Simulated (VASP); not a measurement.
# Ca6Ti8Pb2ClO23 (a cell with a defect) (Cl_O) in VASP: single point with PBEsol

Aim: the single point of Ca6Ti8Pb2ClO23 (a cell with a defect) (Cl_O) with PBEsol.

All numbers are computed with VASP 6.6.1; they aren't measurements. Logs are shortened: lines on timing, memory, paths and dates and some standing lists are left out, and cuts for length are marked.

### Step 1. The cell of the first run

The cell holds a defect, 40 atoms: a = 9.412 Å, b = 7.699 Å, c = 9.379 Å, α = 66.04°, β = 48.39°, γ = 65.59°.

### Step 2. Single point, PBEsol, collinear spin

Contents of INCAR:

```
SYSTEM = Ca6Ti8Pb2ClO23
PREC = Accurate
ENCUT = 520
EDIFF = 1E-6
ISMEAR = -1
SIGMA = 0.01
LREAL = Auto
LASPH = .True.
NELM = 150
ALGO = Normal
ISIF = 2
LWAVE = .False.
LCHARG = .False.
ISPIN = 2
MAGMOM = 0 0 0 0 0 0 0.07 0.07 0.11 0.1 0.06 0.06 0.17 0.05 0 0 0 0 -0.01 0 0 0 -0.01 0 0 0 0 0 0 0 0 0 0 0 0 0 0 0 0 0
LORBIT = 11
NUPDOWN = 1.0
LMAXMIX = 4
GGA = PS
NBANDS = 194
KPAR = 2
NCORE = 2
```

Contents of KPOINTS:

```
Automatic mesh
0
Gamma
  2 2 2
  0.5 0.5 0.5
```

Contents of POSCAR:

```
Ca6Ti8Pb2ClO23
1.0
   -0.0111860879      7.6570189502      5.4729837692
    5.4051622837      0.0000000000      5.4820349229
    5.4163483716      7.6570189502      0.0090511537
Ca Ti Pb O Cl
6 8 2 23 1
Direct
    0.4911871644      1.0440260398      0.0061988133
    0.9927762360      0.5297662175      0.5192365869
    0.2758923111      0.7380202016      0.7270608914
    0.7758169452      0.2356113365      0.2293191849
    0.2325562788      0.1836824729      0.7708346620
    0.7709171585      0.7459032039      0.2483899374
    0.1365108461      0.3872155567      0.1252631758
    0.6330108234      0.8863256626      0.6297888073
    0.3914577966      0.6603693051      0.3365331398
    0.8865724381      0.1228014882      0.8773257895
    0.3802317473      0.1439593372      0.3756668089
    0.8900450005      0.6413386792      0.8726590722
    0.1354433113      0.8809544343      0.1184165739
    0.6619352021      0.3809642857      0.6141780063
    0.5065952743      0.5023918698      0.0011911262
    0.9947911452      1.0073733454      0.5116162729
    0.2313235310      0.2046820847      0.2638112658
    0.7342581783      0.7077245015      0.7606780113
    0.2904013344      0.8087190474      0.2012034153
    0.7960890511      0.2943618026      0.7109220468
    0.5103250655      0.0510393911      0.4841725914
    1.0172554126      0.5608858887     -0.0195194086
   -0.0261669680      0.9636573098      1.0224331683
    0.3453758672      0.8548002267      0.8599658856
    0.8460108921      0.3632859603      0.3564357851
    0.3089230247      0.3963022850      0.3843528366
    0.8053411016      0.8973901607      0.8878210142
    0.1097138693      0.6615189764      0.6094509152
    0.6105417447      0.1461690644      0.1146082094
    0.1110378984      0.1413376918      0.0871169349
    0.6157375905      0.6411006451      0.5843908868
    0.3808541554      0.3845141185      0.8915222753
    0.8689286664      0.8865697988      0.3810804137
    0.4363259053      0.8387439035      0.3675854874
    0.9192709412      0.3481417304      0.8676558141
    0.1383190573      0.0558067042      0.6405310657
    0.6405579483      0.5584483719      0.1411855697
    0.0899924184      0.6032267910      0.2001834184
    0.6017352313      0.0998563290      0.6926386460
    0.4449587282      0.4262401455      0.5511794517
```

Potentials or basis: VASP PAW PBE potentials, release 64 (Ca_sv, Ti_sv, Pb_d, O, Cl).

Launch:

```bash
$ cat potpaw_PBE.64/Ca_sv/POTCAR potpaw_PBE.64/Ti_sv/POTCAR potpaw_PBE.64/Pb_d/POTCAR potpaw_PBE.64/O/POTCAR potpaw_PBE.64/Cl/POTCAR > POTCAR
$ mpirun -np 4 vasp_std > vasp.out
```

OUTCAR:

```text
SYSTEM = Ca6Ti8Pb2ClO23
   PREC = Accurate
   ENCUT = 520
   EDIFF = 1E-6
   ISMEAR = -1
   LREAL = Auto
   LASPH = .True.
   NELM = 150
   ISIF = 2
   ISPIN = 2
   LORBIT = 11
   NUPDOWN = 1.0
   GGA = PS

 ion  position               nearest neighbor table
   1  0.491  0.044  0.006-  27 2.27  39 2.28  17 2.33  19 2.40  29 2.41  32 2.46  15 3.57
   2  0.993  0.530  0.519-  26 2.24  18 2.32  38 2.35  20 2.38  28 2.41  16 3.66
   3  0.276  0.738  0.727-  24 2.30  36 2.34  31 2.39  22 2.42  34 2.52  40 2.75
   4  0.776  0.236  0.229-  25 2.31  30 2.36  37 2.37  21 2.49  35 2.56  40 2.88
   5  0.233  0.184  0.771-  30 2.29  35 2.33  24 2.34  21 2.41  40 2.49  36 2.53  10 2.90  13 2.92

   6  0.771  0.746  0.248-  23 2.31  31 2.35  34 2.41  22 2.48  38 2.51
   7  0.137  0.387  0.125-  38 1.84  32 1.84  17 1.87  22 2.05  25 2.10  30 2.19  15 3.26  16 3.41
[... 11 lines left out ...]
  13  0.135  0.881  0.118-  30 1.84  19 1.88  24 1.88  23 2.02  33 2.04  38 2.08   5 2.92  15 3.32
                            16 3.42
  14  0.662  0.381  0.614-  20 1.79  31 1.81  25 1.84  32 2.15  39 2.17  40 2.34  16 3.13  15 3.28

  15  0.507  0.502  0.001-  18 2.38  29 2.53  32 2.56  37 2.57  26 2.65  20 2.74  24 2.79  19 2.79
                            38 2.90  35 3.00   9 3.17   7 3.26  11 3.26  14 3.28  13 3.32  10 3.36
  16  0.995  0.007  0.512-  17 2.39  28 2.46  36 2.53  27 2.61  20 2.68  33 2.74  39 2.75  25 2.81
                            19 2.81  14 3.13   8 3.23  12 3.24  10 3.27   9 3.31   7 3.41  13 3.42
  17  0.231  0.205  0.264-   7 1.87  11 2.07   1 2.33  16 2.39
  18  0.734  0.708  0.761-   8 1.85  12 2.12   2 2.32  15 2.38
  19  0.290  0.809  0.201-   9 1.83  13 1.88   1 2.40  15 2.79  16 2.81
  20  0.796  0.294  0.711-  14 1.79  10 2.02   2 2.38  16 2.68  15 2.74
  21  0.510  0.051  0.484-  11 1.84   8 2.07   5 2.41   4 2.49
  22  0.017  0.561  0.980-  12 1.82   7 2.05   3 2.42   6 2.48
  23  0.974  0.964  0.022-  10 1.82  13 2.02   6 2.31
  24  0.345  0.855  0.860-  13 1.88   8 2.10   3 2.30   5 2.34  15 2.79
  25  0.846  0.363  0.356-  14 1.84   7 2.10   4 2.31  16 2.81
  26  0.309  0.396  0.384-  11 1.79   9 2.24   2 2.24  15 2.65
  27  0.805  0.897  0.888-  12 1.82  10 2.11   1 2.27  16 2.61
  28  0.110  0.662  0.609-  12 1.89   9 2.14   2 2.41  16 2.46
  29  0.611  0.146  0.115-  11 1.91  10 2.00   1 2.41  15 2.53
  30  0.111  0.141  0.087-  13 1.84   7 2.19   5 2.29   4 2.36
  31  0.616  0.641  0.584-  14 1.81   8 2.18   6 2.35   3 2.39
  32  0.381  0.385  0.892-   7 1.84  14 2.15   1 2.46  15 2.56
  33  0.869  0.887  0.381-   8 1.87  13 2.04  16 2.74
  34  0.436  0.839  0.368-   9 1.77  11 2.21   6 2.41   3 2.52
  35  0.919  0.348  0.868-  10 1.84  12 2.17   5 2.33   4 2.56  15 3.00
  36  0.138  0.056  0.641-  10 1.93  11 2.05   3 2.34  16 2.53   5 2.53
  37  0.641  0.558  0.141-   9 1.85  12 2.08   4 2.37  15 2.57
  38  0.090  0.603  0.200-   7 1.84  13 2.08   2 2.35   6 2.51  15 2.90
  39  0.602  0.100  0.693-   8 1.81  14 2.17   1 2.28  16 2.75
  40  0.445  0.426  0.551-   9 2.28  14 2.34   5 2.49   3 2.75   4 2.88

  LATTYP: Found a base centered monoclinic cell.
 ALAT       =    10.8327118684
 B/A-ratio  =     1.4136845959
 C/A-ratio  =     0.7106810342
 COS(beta)  =    -0.7032854836

  Lattice vectors:

 A1 = (  -5.4163483716,   7.6570189502,  -0.0090511537)
 A2 = (  -5.4163483716,  -7.6570189502,  -0.0090511537)
 A3 = (   5.4051622837,   0.0000000000,   5.4820349229)

Analysis of symmetry for initial positions (statically):
=====================================================================
 Subroutine PRICEL returns:
 Original cell was already a primitive cell.

 Routine SETGRP: Setting up the symmetry group for a
 base centered monoclinic supercell.

 Subroutine GETGRP returns: Found  1 space group operations
 (whereof  1 operations were pure point group operations)
 out of a pool of  4 trial point group operations.

The static configuration has the point symmetry C_1 .

Analysis of symmetry for dynamics (positions and initial velocities):
=====================================================================
 Subroutine PRICEL returns:
 Original cell was already a primitive cell.

 Routine SETGRP: Setting up the symmetry group for a
 base centered monoclinic supercell.

 Subroutine GETGRP returns: Found  1 space group operations
 (whereof  1 operations were pure point group operations)
 out of a pool of  4 trial point group operations.

The dynamic configuration has the point symmetry C_1 .

[... 159 lines left out ...]
   NGX,Y,Z   is equivalent  to a cutoff of  12.36, 12.96, 12.41 a.u.
   NGXF,Y,Z  is equivalent  to a cutoff of  24.73, 25.91, 24.82 a.u.
 SYSTEM =  Ca6Ti8Pb2ClO23
   PREC   = accura    normal or accurate (medium, high low for compatibility)
   ISTART =      0    job   : 0-new  1-cont  2-samecut
   ICHARG =      2    charge: 1-file 2-atom 10-const
   ISPIN  =      2    spin polarized calculation?
   LNONCOLLINEAR =      F non collinear calculations
   LSORBIT =      F    spin-orbit coupling
   LASPH  =      T    aspherical Exc in radial PAW
   ENCUT  =  520.0 eV  38.22 Ry    6.18 a.u.  17.50 14.31 17.44*2*pi/ulx,y,z
   NELM   =    150;   NELMIN=  2; NELMDL= -5     # of ELM steps
   EDIFF  = 0.1E-05   stopping-criterion for ELM
   LREAL  =      T    real-space projection
   EDIFFG = 0.1E-04   stopping-criterion for IOM
   NSW    =      0    number of steps for IOM
   IBRION =     -1    ionic relax: 0-MD 1-quasi-New 2-CG
   NFREE  =      0    steps in history (QN), initial steepest desc. (CG)
   ISIF   =      2    stress and relaxation
   ISYM   =      2    0-nonsym 1-usesym 2-fastsym
   POTIM  = 0.5000    time-step for ionic-motion
   TEBEG  =    0.0;   TEEND  =   0.0 temperature during run
   PSTRESS=    0.0 pullay stress
   NELECT =     329.0000    total number of electrons
   NUPDOWN=       1.0000    fix difference up-down
   EMIN   =  10.00;   EMAX   =-10.00  energy-range for DOS
   EFERMI =   0.00;   METHOD = LEGACY
   ISMEAR =    -1;   SIGMA  =   0.01  broadening in eV -4-tet -1-fermi 0-gaus
   EFERMI_NEDOS =   21; number of points for ismear=-14 and -15
   IALGO  =     38    algorithm
   IMIX   =      4    mixing-type and parameters
     AMIX     =   0.40;   BMIX     =  1.00
     AMIX_MAG =   1.60;   BMIX_MAG =  1.00
  volume/ion in A,a.u.               =      11.35        76.59
  Fermi-wavevector in a.u.,A,eV,Ry     =   1.470504  2.778849 29.420985  2.162381
  Thomas-Fermi vector in A             =   2.585753
   LORBIT       =     11    0 simple, 1 ext, 2 COOP (PROOUT), +10 PAW based schemes
   GGA     = PS    functional components
   LHFCALC =     F    Hartree Fock is set to
   AEXX    =    0.0000 exact exchange contribution
   IVDW    =     0    specifies the selected vdW correction
   LEPSILON=     F    determine dielectric tensor
   LRPA    =     F    only Hartree local field effects (RPA)
 spin polarized calculation
  energy-cutoff  :      520.00
  volume of cell :      453.96
 maximum number of plane-waves:     12252
 NGX is ok and might be reduce to    70
   NGX = 35   NGY = 29   NGZ = 35

 number of electron     329.0000013 magnetization       1.0000023

 Free energy of the ion-electron system (eV)
  ---------------------------------------------------
  ext. energy  EPLUGINS =         0.00000000
  ---------------------------------------------------
  free energy    TOTEN  =      -324.61428391 eV

  energy without entropy =     -324.61211200  energy(sigma->0) =     -324.61319795

 E-fermi :   5.3948     XC(G=0): -11.7495

 val. band max:        7.8450025767   @ k =   0.5000   0.2500   0.0000
 cond. band min:       7.7608314469   @ k =   0.0000  -0.2500   0.0000
 fundamental gap:     -0.0841711297
 Fermi energy:         7.8634791462

 spin component 1

 k-point     1 :       0.2500    0.2500    0.2500
  band No.  band energies     occupation
      1     -50.8574      1.00000
      2     -50.8130      1.00000
      3     -50.8077      1.00000
      4     -50.7950      1.00000
      5     -50.7457      1.00000
      6     -50.7235      1.00000
[... 1421 lines left out ...]
    175       8.5817      0.00000
    176       8.6591      0.00000
 Fermi energy:         5.3948448399

 spin component 2

 k-point     1 :       0.2500    0.2500    0.2500
  band No.  band energies     occupation
      1     -50.7932      1.00000
      2     -50.7191      1.00000
      3     -50.7094      1.00000
      4     -50.6848      1.00000
      5     -50.6707      1.00000
      6     -50.6260      1.00000
[... 1421 lines left out ...]
    175       8.6864      0.00000
    176       8.7416      0.00000
 [bands above 176 left out]

------------------------ aborting loop because EDIFF is reached ----------------------------------------

  FORCE on cell =-STRESS in cart. coord.  units (eV):
  Direction    XX          YY          ZZ          XY          YZ          ZX
  --------------------------------------------------------------------------------------
  -------------------------------------------------------------------------------------
  Total       21.6970734     34.3579020     15.4307110     -0.0489038      0.4507146      2.8740269
  in kB       76.5754910    121.2593591     54.4596151     -0.1725961      1.5907072     10.1433044
  external PRESSURE =      84.0981551 kB  Pullay stress =       0.0000000 kB

 VOLUME and BASIS-vectors are now :
 -----------------------------------------------------------------------------
  energy-cutoff  :      520.00
  volume of cell :      453.96
      direct lattice vectors                 reciprocal lattice vectors
    -0.011186088  7.657018950  5.472983769    -0.092465467  0.065299564  0.091168857
     5.405162284  0.000000000  5.482034923     0.092160136 -0.065299564  0.091546208
     5.416348372  7.657018950  0.009051154     0.092465467  0.065299564 -0.091168857

 POSITION                                       TOTAL-FORCE (eV/Angst)
 -----------------------------------------------------------------------------------
      0.26605      3.80849      2.92967         0.014683     -0.036230     -0.182191
      5.66473     11.57751      8.34234         0.045392     -0.061424      0.054936
      7.92405      7.67963      5.56239         0.098696      0.017895     -0.032890
      2.50691      7.69635      5.53974        -0.118097     -0.002402     -0.077005
      5.16534      7.68298      2.28671         0.047926      0.099201     -0.164043
      5.36847      7.80485      8.31053        -0.009418      0.029124      0.063585
[... 32 lines left out ...]
      4.28458      9.91105      3.84697         0.063276      0.254895      0.450630
      5.28430      7.62745      4.77690         0.033091      0.209787      0.053143
 -----------------------------------------------------------------------------------
    total drift:                               -0.011616     -0.027342      0.006491

  FREE ENERGIE OF THE ION-ELECTRON SYSTEM (eV)
  ---------------------------------------------------
  free  energy   TOTEN  =      -324.6142839106 eV

  energy  without entropy=     -324.6121119973  energy(sigma->0) =     -324.61319795

 total charge

# of ion       s       p       d       tot
------------------------------------------
    1        2.033   5.874   0.305   8.212
    2        2.032   5.871   0.296   8.199
    3        2.029   5.866   0.280   8.175
    4        2.028   5.864   0.274   8.166
    5        2.039   5.880   0.341   8.260
    6        2.025   5.862   0.263   8.150
[... 32 lines left out ...]
   39        1.568   3.466   0.000   5.034
   40        1.600   3.663   0.000   5.262
--------------------------------------------------
tot         70.799 170.238  36.825 277.863

 magnetization (x)

# of ion       s       p       d       tot
------------------------------------------
    1        0.000  -0.000   0.002   0.002
    2        0.000  -0.000   0.002   0.002
    3        0.000  -0.000   0.002   0.002
    4        0.000  -0.000   0.002   0.002
    5        0.000   0.000   0.003   0.003
    6       -0.000  -0.000   0.001   0.001
[... 32 lines left out ...]
   39       -0.000  -0.002   0.000  -0.002
   40        0.000  -0.001   0.000  -0.001
--------------------------------------------------
tot          0.004  -0.058   0.898   0.843
```

Wall time 12 min (4 MPI ranks of Intel Xeon 6975P-C (Granite Rapids), shared host); peak memory 0.8 GiB.

What came out:

```yaml
Free_energy: -324.6143 eV
Pressure: 8.4 GPa
Largest_force: 1.539 eV/Å
Net_moment: 1.00 μB per cell
Site_moments: Ca +0.00; Ti +0.09, +0.15, +0.13, +0.07, +0.08, +0.22, +0.06; Pb +0.00; O -0.00, -0.01, +0.00; Cl -0.00 μB
Valence_electrons_inside_the_program's_atomic_spheres: Ca 8.21, 8.20, 8.18, 8.17, 8.26, 8.15; Ti 10.41, 10.44, 10.58, 10.47, 10.45, 10.42, 10.46, 10.56; Pb 11.85; O 5.05, 5.07, 5.06, 5.04, 5.02, 5.03; Cl 5.26
```

Forces in eV/Å, atoms in the order of the input:
```
Ca   0.015 -0.036 -0.182
Ca   0.045 -0.061  0.055
Ca   0.099  0.018 -0.033
Ca  -0.118 -0.002 -0.077
Ca   0.048  0.099 -0.164
Ca  -0.009  0.029  0.064
Ti  -0.096 -1.011 -0.825
Ti  -0.057 -1.239 -0.640
Ti  -0.159 -0.231 -1.194
Ti  -0.229 -0.861 -0.843
Ti  -0.674 -0.359 -1.065
Ti  -0.623 -0.563 -1.177
Ti   0.184 -0.913 -1.226
Ti   0.100 -0.770 -1.102
Pb   0.133 -0.045  0.087
Pb  -0.141 -0.033  0.013
O    0.058  0.424  0.000
O   -0.022  0.481  0.004
O   -0.084  0.214  0.074
O   -0.074  0.176 -0.002
O    0.013  0.323  0.165
O    0.037  0.327  0.165
O    0.066  0.389  0.029
O   -0.437  0.430  0.615
O    0.036  0.351  0.458
O    0.211  0.045  0.499
O    0.213  0.440  0.493
O    0.119 -0.136  0.422
O    0.279  0.121  0.455
O    0.367  0.078  0.788
O    0.011  0.101  0.483
O   -0.118  0.382  0.442
O    0.182  0.526  0.145
O    0.461  0.079  0.628
O    0.231  0.397  0.435
O    0.135  0.157  0.547
O   -0.138  0.011  0.622
O   -0.160  0.200  0.338
O    0.063  0.255  0.451
Cl   0.033  0.210  0.053
```

Stress tensor (GPa, compression positive):
```
 7.66 -0.02  1.01
-0.02 12.13  0.16
 1.01  0.16  5.45
```

Caveat: the k points lie up to 0.46 Å⁻¹ apart; the PAW data sets were made with another functional, which shifts forces and pressure a little; spin-orbit coupling is left out, which moves the levels of the heavy elements; the total moment is fixed, so each spin has its own Fermi level.
